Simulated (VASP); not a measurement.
# WC (P1) in VASP: further runs, part 2 of 2

VASP 6.6.1.

## (4) Single point, PBE+D3(BJ)

Contents of INCAR:

```
ALGO = Normal
EDIFF = 1E-7
ENCUT = 520
GGA = PE
ISIF = 2
ISMEAR = -1
IVDW = 12
LASPH = True
LCHARG = False
LREAL = Auto
LWAVE = False
NBANDS = 86
NELM = 100
PREC = Accurate
SIGMA = 0.36
```

Contents of KPOINTS:

```
k-points
0
Gamma
  3 3 3
```

Contents of POSCAR:

```
WC
1.0
   -2.9383650000     -5.0893970000      0.0000000000
    4.4075470000     -2.5446980000      0.0000000000
    0.0000000000      0.0000000000      5.7713130000
W C
8 8
Direct
    0.7580144100      0.4660921397      0.0076065880
    0.7962096904      0.5429221032      0.4992971270
    0.5038384518      0.0061170697      0.0294040542
    0.5199665520      0.0491546698      0.5152553674
    0.2867078779      0.5166938421     -0.0289535501
    0.2839060090      0.4972651409      0.4893513833
    0.0159244745     -0.0158156184     -0.0200474311
    0.0334221229      0.0070348419      0.5257729047
    0.4852436306      0.7237410970      0.2498391614
    0.5272799209      0.7218393508      0.7696168965
    0.2722163922      0.2019425134      0.2208509571
    0.2972680416      0.1793473806      0.7892138236
    0.0035166459      0.7246055889      0.2165191872
    0.0483008680      0.6811329703      0.7100983780
    0.7911441687      0.2008306060      0.2959985016
    0.7963294063      0.1911281844      0.7266803932
```

Potentials or basis: VASP PAW PBE potentials, release 64 (W_sv, C).

Command:

```bash
$ cat potpaw_PBE.64/W_sv/POTCAR potpaw_PBE.64/C/POTCAR > POTCAR
$ mpirun -np 1 vasp_std > vasp.out
```

OUTCAR:

```text
EDIFF = 1E-7
   ENCUT = 520
   GGA = PE
   ISIF = 2
   ISMEAR = -1
   IVDW = 12
   LASPH = True
   LREAL = Auto
   NELM = 100
   PREC = Accurate
 IVDW          = 12

 ion  position               nearest neighbor table
   1  0.758  0.466  0.008-  15 2.15  16 2.15  13 2.29  10 2.33   9 2.50  14 2.66   3 2.78   5 2.79
                             2 2.87   7 2.89   2 2.97   7 3.05   5 3.12   3 3.13
   2  0.796  0.543  0.499-  14 2.04  15 2.10  16 2.22  13 2.24  10 2.40   9 2.50   8 2.75   1 2.87
                             6 2.88   1 2.97   4 2.99   6 3.02   4 3.05   8 3.07
   3  0.504  0.006  0.029-   9 1.92  11 2.02  12 2.04  10 2.09  15 2.49  16 2.63   1 2.78   4 2.81
[... 1459 lines left out ...]
  in kB      57.68197    16.96428    49.77243   -25.43648    53.62033   -30.32997
  external pressure =       41.47 kB  Pullay stress =        0.00 kB

 VOLUME and BASIS-vectors are now :
 -----------------------------------------------------------------------------
  energy-cutoff  :      520.00
  volume of cell :      172.61
      direct lattice vectors                 reciprocal lattice vectors
    -2.938365000 -5.089397000  0.000000000    -0.085081324 -0.147365202  0.000000000
     4.407547000 -2.544698000  0.000000000     0.170162681 -0.098243479  0.000000000
     0.000000000  0.000000000  5.771313000     0.000000000  0.000000000  0.173270796

 POSITION                                       TOTAL-FORCE (eV/Angst)
 -----------------------------------------------------------------------------------
     -0.17300     -5.04390      0.04390         2.822475     -3.775516     -0.513854
      0.05340     -5.43380      2.88160        -0.147267      3.421559     -0.433391
     -1.45350     -2.57980      0.16970         0.232127     -4.426111     -2.964287
     -1.31120     -2.77140      2.97370        -3.154183     -0.113562     -0.508497
      1.43490     -2.77400      5.60421         1.768662      1.721861      3.958476
      1.35750     -2.71030      2.82420         2.591021     -1.621561     -0.549081
[... 8 lines left out ...]
     -1.43950     -4.53750      1.70830        -0.155296      1.539165     -2.398156
     -1.49750     -4.53920      4.19390         0.995947      0.789353      1.965546
 -----------------------------------------------------------------------------------
    total drift:                               -0.004366      0.004966      0.008267

  FREE ENERGIE OF THE ION-ELECTRON SYSTEM (eV)
  ---------------------------------------------------
  free  energy   TOTEN  =      -179.9260516847 eV

  energy  without entropy=     -177.8125225525  energy(sigma->0) =     -178.86928712
```

stdout:

```text
POSCAR found type information on POSCAR W C
 POSCAR found :  2 types and      16 ions
 scaLAPACK will be used
 LDA part: xc-table for (Slater+PW92), standard interpolation
 POSCAR, INCAR and KPOINTS ok, starting setup
 FFT: planning ... GRIDC
 FFT: planning ... GRID_SOFT
 FFT: planning ... GRID
 WAVECAR not read
 entering main loop
```

Wall time 4.6 min (1 thread of AMD EPYC 9R45 (Zen 5), shared host); peak memory 0.34 GiB.

Results:

```yaml
Free_energy: -179.9261 eV
Pressure: 4.1 GPa
Largest_force: 6.970 eV/Å
Band_gap_on_the_k_mesh: zero (bands 72 and 73 overlap by 0.16 eV)
Dispersion_energy_per_atom: -0.444 eV
```

Forces in eV/Å, atoms in the order of the input:
```
W    2.822 -3.776 -0.514
W   -0.147  3.422 -0.433
W    0.232 -4.426 -2.964
W   -3.154 -0.114 -0.508
W    1.769  1.722  3.958
W    2.591 -1.622 -0.549
W    3.952 -2.994  1.704
W    2.675 -1.946 -6.135
C   -3.929  0.800  2.735
C   -2.701  0.593 -2.100
C    0.214  1.341  2.718
C    0.624  1.823 -4.020
C   -4.312  2.234  3.223
C   -1.478  0.615  3.316
C   -0.155  1.539 -2.398
C    0.996  0.789  1.966
```

Stress tensor (GPa, compression positive):
```
 5.77 -2.54 -3.03
-2.54  1.70  5.36
-3.03  5.36  4.98
```

Levels at points of the mesh, in eV from the Fermi level:
```tsv
k point	band 69	band 70	band 71	band 72	band 73	band 74	band 75	band 76
(0.00, 0.00, 0.00)	-1.02	-0.62	-0.44	-0.16	0.45	0.51	0.88	1.15
```

Caveat: the k points lie up to 0.41 Å⁻¹ apart; so wide a smearing shifts energies and pressures; spin-orbit coupling is left out, which moves the levels of the heavy elements; forces of over 1 eV/Å act on the atoms, so gaps and moduli don't describe the material at rest.

## (5) The runs side by side

| cell | gap on the mesh (eV) | pressure (GPa) | largest force (eV/Å) |
| --- | --- | --- | --- |
| as given, atomic positions A | none | -5.3 | 7.69 |
| as given, atomic positions B | 0.05 | -4.7 | 7.17 |
| as given, atomic positions C | none | 4.1 | 6.97 |

Alike in all rows: task single point; level PBE+D3(BJ); potentials or basis VASP PAW PBE potentials, release 64 (W_sv, C); no spin polarisation; k mesh 3 × 3 × 3; cutoff (eV) 520; smearing fermi-dirac 0.36 eV.

Caveats: some runs use coarse meshes; so wide a smearing shifts energies and pressures; spin-orbit coupling is left out, which moves the levels of the heavy elements; forces of over 1 eV/Å act on the atoms, so gaps and moduli don't describe the material at rest; the cell stands under tension (at least some runs).

Absolute energies hang on the potentials; compare differences alone.
